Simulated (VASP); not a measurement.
# TlIO3 (Pm-3m) in VASP: further runs

The runs below take TlIO3 through single point, relaxation of cell and atoms, with LDA, PBEsol+D3(BJ), PBEsol.

Everything below comes from runs of VASP 6.6.1. Logs are shortened: lines on timing, memory, paths and dates and some standing lists are left out, and cuts for length are marked.

**1. The cell of the first run**

The structure is cubic, space group Pm-3m (No. 221). Conventional cell: a = 4.163 Å, b = 4.163 Å, c = 4.163 Å, α = 90.00°, β = 90.00°, γ = 90.00°. Within 3.9 Å of Tl (site symmetry m-3m) lie 12 O at 2.94 Å and 8 I at 3.61 Å. Within 2.8 Å of I (site symmetry m-3m) lie 6 O at 2.08 Å. O (site symmetry 4/mmm) has 2 I at 2.08 Å within 2.8 Å.

**2. Single point, LDA**

The input, INCAR:

```
PREC     = Accurate       # precision mode
ENCUT    = 600            # plane-wave cutoff, eV
EDIFF    = 1E-6           # SCF threshold, eV
ISMEAR   = -1             # smearing method
SIGMA    = 0.1            # smearing width, eV
LREAL    = False          # projectors in reciprocal space
LASPH    = True           # aspherical terms in the spheres
NELM     = 120            # most SCF steps
ALGO     = Normal         # electronic algorithm
ISIF     = 2              # what is computed and relaxed
LWAVE    = False          # write WAVECAR
LCHARG   = False          # write CHGCAR
NBANDS   = 27             # bands
GGA_COMPAT= False
```

The input, KPOINTS:

```
Automatic mesh
0
Gamma
  4 4 4
```

The input, POSCAR:

```
TlIO3
1.0
    4.1630466849      0.0000000000      0.0000000000
    0.0000000000      4.1630466849      0.0000000000
    0.0000000000      0.0000000000      4.1630466849
Tl I O
1 1 3
Direct
    0.0000000000      0.0000000000      0.0000000000
    0.5000000000      0.5000000000      0.5000000000
    0.5000000000      0.0000000000      0.5000000000
    0.5000000000      0.5000000000      0.0000000000
    0.0000000000      0.5000000000      0.5000000000
```

Potentials or basis: VASP PAW LDA potentials, release 64 (Tl_d, I, O).

Started as:

```bash
> cat potpaw_LDA.64/Tl_d/POTCAR potpaw_LDA.64/I/POTCAR potpaw_LDA.64/O/POTCAR > POTCAR
> mpirun -np 1 vasp_std > vasp.out
```

OUTCAR:

```text
PREC = Accurate
   ENCUT = 600
   EDIFF = 1E-6
   ISMEAR = -1
   LREAL = False
   LASPH = True
   NELM = 120
   ISIF = 2

 ion  position               nearest neighbor table
   1  0.000  0.000  0.000-   3 2.94   4 2.94   5 2.94   3 2.94   5 2.94   4 2.94   5 2.94   5 2.94
                             3 2.94   4 2.94   3 2.94   4 2.94   2 3.61   2 3.61   2 3.61   2 3.61
   2  0.500  0.500  0.500-   3 2.08   4 2.08   5 2.08   4 2.08   3 2.08   5 2.08   1 3.61   1 3.61
                             1 3.61   1 3.61   1 3.61   1 3.61   1 3.61   1 3.61
   3  0.500  0.000  0.500-   2 2.08   2 2.08   1 2.94   1 2.94   1 2.94   1 2.94
   4  0.500  0.500  0.000-   2 2.08   2 2.08   1 2.94   1 2.94   1 2.94   1 2.94
   5  0.000  0.500  0.500-   2 2.08   2 2.08   1 2.94   1 2.94   1 2.94   1 2.94

  LATTYP: Found a simple cubic cell.
 ALAT       =     4.1630466849

  Lattice vectors:

 A1 = (   4.1630466849,   0.0000000000,   0.0000000000)
 A2 = (   0.0000000000,   4.1630466849,   0.0000000000)
 A3 = (   0.0000000000,   0.0000000000,   4.1630466849)

Analysis of symmetry for initial positions (statically):
=====================================================================
 Subroutine PRICEL returns:
 Original cell was already a primitive cell.

 Routine SETGRP: Setting up the symmetry group for a
 simple cubic supercell.

 Subroutine GETGRP returns: Found 48 space group operations
 (whereof 48 operations were pure point group operations)
 out of a pool of 48 trial point group operations.

The static configuration has the point symmetry O_h .

Analysis of symmetry for dynamics (positions and initial velocities):
=====================================================================
 Subroutine PRICEL returns:
 Original cell was already a primitive cell.

 Routine SETGRP: Setting up the symmetry group for a
 simple cubic supercell.

 Subroutine GETGRP returns: Found 48 space group operations
 (whereof 48 operations were pure point group operations)
 out of a pool of 48 trial point group operations.

The dynamic configuration has the point symmetry O_h .

 Subroutine INISYM returns: Found 48 space group operations
 (whereof 48 operations are pure point group operations),
 and found     1 'primitive' translations

----------------------------------------------------------------------------------------

                                     Primitive cell

  volume of cell :      72.1496

  direct lattice vectors                    reciprocal lattice vectors
     4.163046685  0.000000000  0.000000000     0.240208692  0.000000000  0.000000000
     0.000000000  4.163046685  0.000000000     0.000000000  0.240208692  0.000000000
     0.000000000  0.000000000  4.163046685     0.000000000  0.000000000  0.240208692

  length of vectors
     4.163046685  4.163046685  4.163046685     0.240208692  0.240208692  0.240208692

  position of ions in fractional coordinates (direct lattice)
     0.000000000  0.000000000  0.000000000
     0.500000000  0.500000000  0.500000000
     0.500000000  0.000000000  0.500000000
     0.500000000  0.500000000  0.000000000
     0.000000000  0.500000000  0.500000000

  ion indices of the primitive-cell ions
   primitive index   ion index
                 1           1
                 2           2
                 3           3
                 4           4
                 5           5

----------------------------------------------------------------------------------------

 KPOINTS: Automatic mesh

Automatic generation of k-mesh.
 Grid dimensions read from file:
 generate k-points for:    4    4    4

 Generating k-lattice:

  Cartesian coordinates                     Fractional coordinates (reciprocal lattice)
     0.060052173  0.000000000  0.000000000     0.250000000  0.000000000  0.000000000
     0.000000000  0.060052173  0.000000000     0.000000000  0.250000000  0.000000000
     0.000000000  0.000000000  0.060052173     0.000000000  0.000000000  0.250000000

  Length of vectors
     0.060052173  0.060052173  0.060052173

  Shift w.r.t. Gamma in fractional coordinates (k-lattice)
     0.000000000  0.000000000  0.000000000

 Subroutine IBZKPT returns following result:
 ===========================================

 Found     10 irreducible k-points:

 Following reciprocal coordinates:
            Coordinates               Weight
  0.000000  0.000000  0.000000      1.000000
  0.250000  0.000000  0.000000      6.000000
  0.500000  0.000000  0.000000      3.000000
  0.250000  0.250000  0.000000     12.000000
  0.500000  0.250000  0.000000     12.000000
  0.500000  0.500000  0.000000      3.000000
  0.250000  0.250000  0.250000      8.000000
  0.500000  0.250000  0.250000     12.000000
  0.500000  0.500000  0.250000      6.000000
  0.500000  0.500000  0.500000      1.000000
   k-points           NKPTS =     10   k-points in BZ     NKDIM =     10   number of bands    NBANDS=     27
   number of dos      NEDOS =    301   number of ions     NIONS =      5
   total plane-waves  NPLWV =  46656
   dimension x,y,z NGX =    36 NGY =   36 NGZ =   36
   dimension x,y,z NGXF=    72 NGYF=   72 NGZF=   72
   ions per type =               1   1   3
   NGX,Y,Z   is equivalent  to a cutoff of  14.38, 14.38, 14.38 a.u.
   NGXF,Y,Z  is equivalent  to a cutoff of  28.75, 28.75, 28.75 a.u.
 SYSTEM =  unknown system
   PREC   = accura    normal or accurate (medium, high low for compatibility)
   ISTART =      0    job   : 0-new  1-cont  2-samecut
   ICHARG =      2    charge: 1-file 2-atom 10-const
   ISPIN  =      1    spin polarized calculation?
   LNONCOLLINEAR =      F non collinear calculations
   LSORBIT =      F    spin-orbit coupling
   LASPH  =      T    aspherical Exc in radial PAW
   ENCUT  =  600.0 eV  44.10 Ry    6.64 a.u.   8.31  8.31  8.31*2*pi/ulx,y,z
   NELM   =    120;   NELMIN=  2; NELMDL= -5     # of ELM steps
   EDIFF  = 0.1E-05   stopping-criterion for ELM
   LREAL  =      F    real-space projection
   EDIFFG = 0.1E-04   stopping-criterion for IOM
   NSW    =      0    number of steps for IOM
   IBRION =     -1    ionic relax: 0-MD 1-quasi-New 2-CG
   NFREE  =      0    steps in history (QN), initial steepest desc. (CG)
   ISIF   =      2    stress and relaxation
   ISYM   =      2    0-nonsym 1-usesym 2-fastsym
   POTIM  = 0.5000    time-step for ionic-motion
   TEBEG  =    0.0;   TEEND  =   0.0 temperature during run
   PSTRESS=    0.0 pullay stress
   NELECT =      38.0000    total number of electrons
   NUPDOWN=      -1.0000    fix difference up-down
   EMIN   =  10.00;   EMAX   =-10.00  energy-range for DOS
   EFERMI =   0.00;   METHOD = LEGACY
   ISMEAR =    -1;   SIGMA  =   0.10  broadening in eV -4-tet -1-fermi 0-gaus
   EFERMI_NEDOS =   21; number of points for ismear=-14 and -15
   IALGO  =     38    algorithm
   IMIX   =      4    mixing-type and parameters
     AMIX     =   0.40;   BMIX     =  1.00
     AMIX_MAG =   1.60;   BMIX_MAG =  1.00
  volume/ion in A,a.u.               =      14.43        97.38
  Fermi-wavevector in a.u.,A,eV,Ry     =   1.322081  2.498371 23.781600  1.747898
  Thomas-Fermi vector in A             =   2.451788
   LORBIT       =      0    0 simple, 1 ext, 2 COOP (PROOUT), +10 PAW based schemes
   GGA     = CA    functional components
   LHFCALC =     F    Hartree Fock is set to
   AEXX    =    0.0000 exact exchange contribution
   IVDW    =     0    specifies the selected vdW correction
   LEPSILON=     F    determine dielectric tensor
   LRPA    =     F    only Hartree local field effects (RPA)
 non-spin polarized calculation
  energy-cutoff  :      600.00
  volume of cell :       72.15
 maximum number of plane-waves:      2469
 NGX is ok and might be reduce to    36
   NGX = 17   NGY = 17   NGZ = 17

 number of electron      37.9999995 magnetization

 Free energy of the ion-electron system (eV)
  ---------------------------------------------------
  ext. energy  EPLUGINS =         0.00000000
  ---------------------------------------------------
  free energy    TOTEN  =       -23.96136345 eV

  energy without entropy =      -23.93651503  energy(sigma->0) =      -23.94893924

 E-fermi :   6.5761     XC(G=0): -11.3594

 val. band max:        6.5398140197   @ k =   0.5000   0.5000   0.0000
 cond. band min:       6.8629305991   @ k =   0.5000   0.5000   0.2500
 fundamental gap:      0.3231165794
 Fermi energy:         6.5761486939

 k-point     1 :       0.0000    0.0000    0.0000
  band No.  band energies     occupation
      1     -14.4651      2.00000
      2     -10.9005      2.00000
      3     -10.9005      2.00000
      4      -3.2546      2.00000
      5      -3.1746      2.00000
      6      -3.1746      2.00000
[... 19 lines left out ...]
     26      15.0535      0.00000
     27      15.0535      0.00000

 k-point     2 :       0.2500    0.0000    0.0000
  band No.  band energies     occupation
      1     -14.1915      2.00000
      2     -11.3440      2.00000
      3     -10.8863      2.00000
      4      -4.9527      2.00000
      5      -3.3174      2.00000
      6      -3.3174      2.00000
[... 19 lines left out ...]
     26      15.1163      0.00000
     27      16.5733      0.00000

 k-point     3 :       0.5000    0.0000    0.0000
  band No.  band energies     occupation
      1     -13.7981      2.00000
      2     -11.9202      2.00000
      3     -10.8720      2.00000
      4      -5.5144      2.00000
      5      -3.4329      2.00000
      6      -3.4329      2.00000
[... 19 lines left out ...]
     26      15.1852      0.00000
     27      17.5051      0.00000

 k-point     4 :       0.2500    0.2500    0.0000
  band No.  band energies     occupation
      1     -13.9065      2.00000
      2     -11.4290      2.00000
      3     -11.1666      2.00000
      4      -6.1502      2.00000
      5      -3.3058      2.00000
      6      -3.2343      2.00000
[... 19 lines left out ...]
     26      16.0701      0.00000
     27      17.0173      0.00000
[... 96 lines left out ...]
      4      -7.9810      2.00000
      5      -3.1919      2.00000
      6      -3.1867      2.00000
[... 19 lines left out ...]
     26      17.1221      0.00000
     27      18.2083      0.00000

 k-point     9 :       0.5000    0.5000    0.2500
  band No.  band energies     occupation
      1     -12.5508      2.00000
      2     -11.8551      2.00000
      3     -11.8551      2.00000
      4      -8.8323      2.00000
      5      -3.1724      2.00000
      6      -3.1724      2.00000
[... 19 lines left out ...]
     26      18.1306      0.00000
     27      18.1306      0.00000

 k-point    10 :       0.5000    0.5000    0.5000
  band No.  band energies     occupation
      1     -11.8477      2.00000
      2     -11.8477      2.00000
      3     -11.8477      2.00000
      4     -10.2368      2.00000
      5      -3.1048      2.00000
      6      -3.1048      2.00000
[... 19 lines left out ...]
     26      19.4628      0.00000
     27      19.4628      0.00000

------------------------ aborting loop because EDIFF is reached ----------------------------------------

  FORCE on cell =-STRESS in cart. coord.  units (eV):
  Direction    XX          YY          ZZ          XY          YZ          ZX
  --------------------------------------------------------------------------------------
  -------------------------------------------------------------------------------------
  Total       -0.2419321     -0.2419321     -0.2419321      0.0000000      0.0000000     -0.0000000
  in kB       -5.3724224     -5.3724224     -5.3724224      0.0000000      0.0000000     -0.0000000
  external PRESSURE =      -5.3724224 kB  Pullay stress =       0.0000000 kB

 VOLUME and BASIS-vectors are now :
 -----------------------------------------------------------------------------
  energy-cutoff  :      600.00
  volume of cell :       72.15
      direct lattice vectors                 reciprocal lattice vectors
     4.163046685  0.000000000  0.000000000     0.240208692  0.000000000  0.000000000
     0.000000000  4.163046685  0.000000000     0.000000000  0.240208692  0.000000000
     0.000000000  0.000000000  4.163046685     0.000000000  0.000000000  0.240208692

 POSITION                                       TOTAL-FORCE (eV/Angst)
 -----------------------------------------------------------------------------------
      0.00000      0.00000      0.00000         0.000000      0.000000      0.000000
      2.08152      2.08152      2.08152         0.000000      0.000000      0.000000
      2.08152      0.00000      2.08152         0.000000      0.000000      0.000000
      2.08152      2.08152      0.00000         0.000000      0.000000      0.000000
      0.00000      2.08152      2.08152         0.000000      0.000000      0.000000
 -----------------------------------------------------------------------------------
    total drift:                                0.000000      0.000000      0.000000

  FREE ENERGIE OF THE ION-ELECTRON SYSTEM (eV)
  ---------------------------------------------------
  free  energy   TOTEN  =       -23.9613634491 eV

  energy  without entropy=      -23.9365150293  energy(sigma->0) =      -23.94893924
```

Run time: 31 s. Hardware: 1 thread of Intel Xeon (Emerald Rapids), shared host; peak memory 0.19 GiB.

What came out:

| Item | Value |
| --- | --- |
| Free energy | -23.9614 eV |
| Pressure | -0.5 GPa |
| Band gap on the k mesh | zero (bands 19 and 20 overlap by 0.48 eV) |

Caveat: the k points lie up to 0.38 Å⁻¹ apart; spin-orbit coupling is left out, which moves the levels of the heavy elements.

[end of part 1 of 3]

The gap in the log of VASP goes by the Fermi energy; the results here count the filled bands.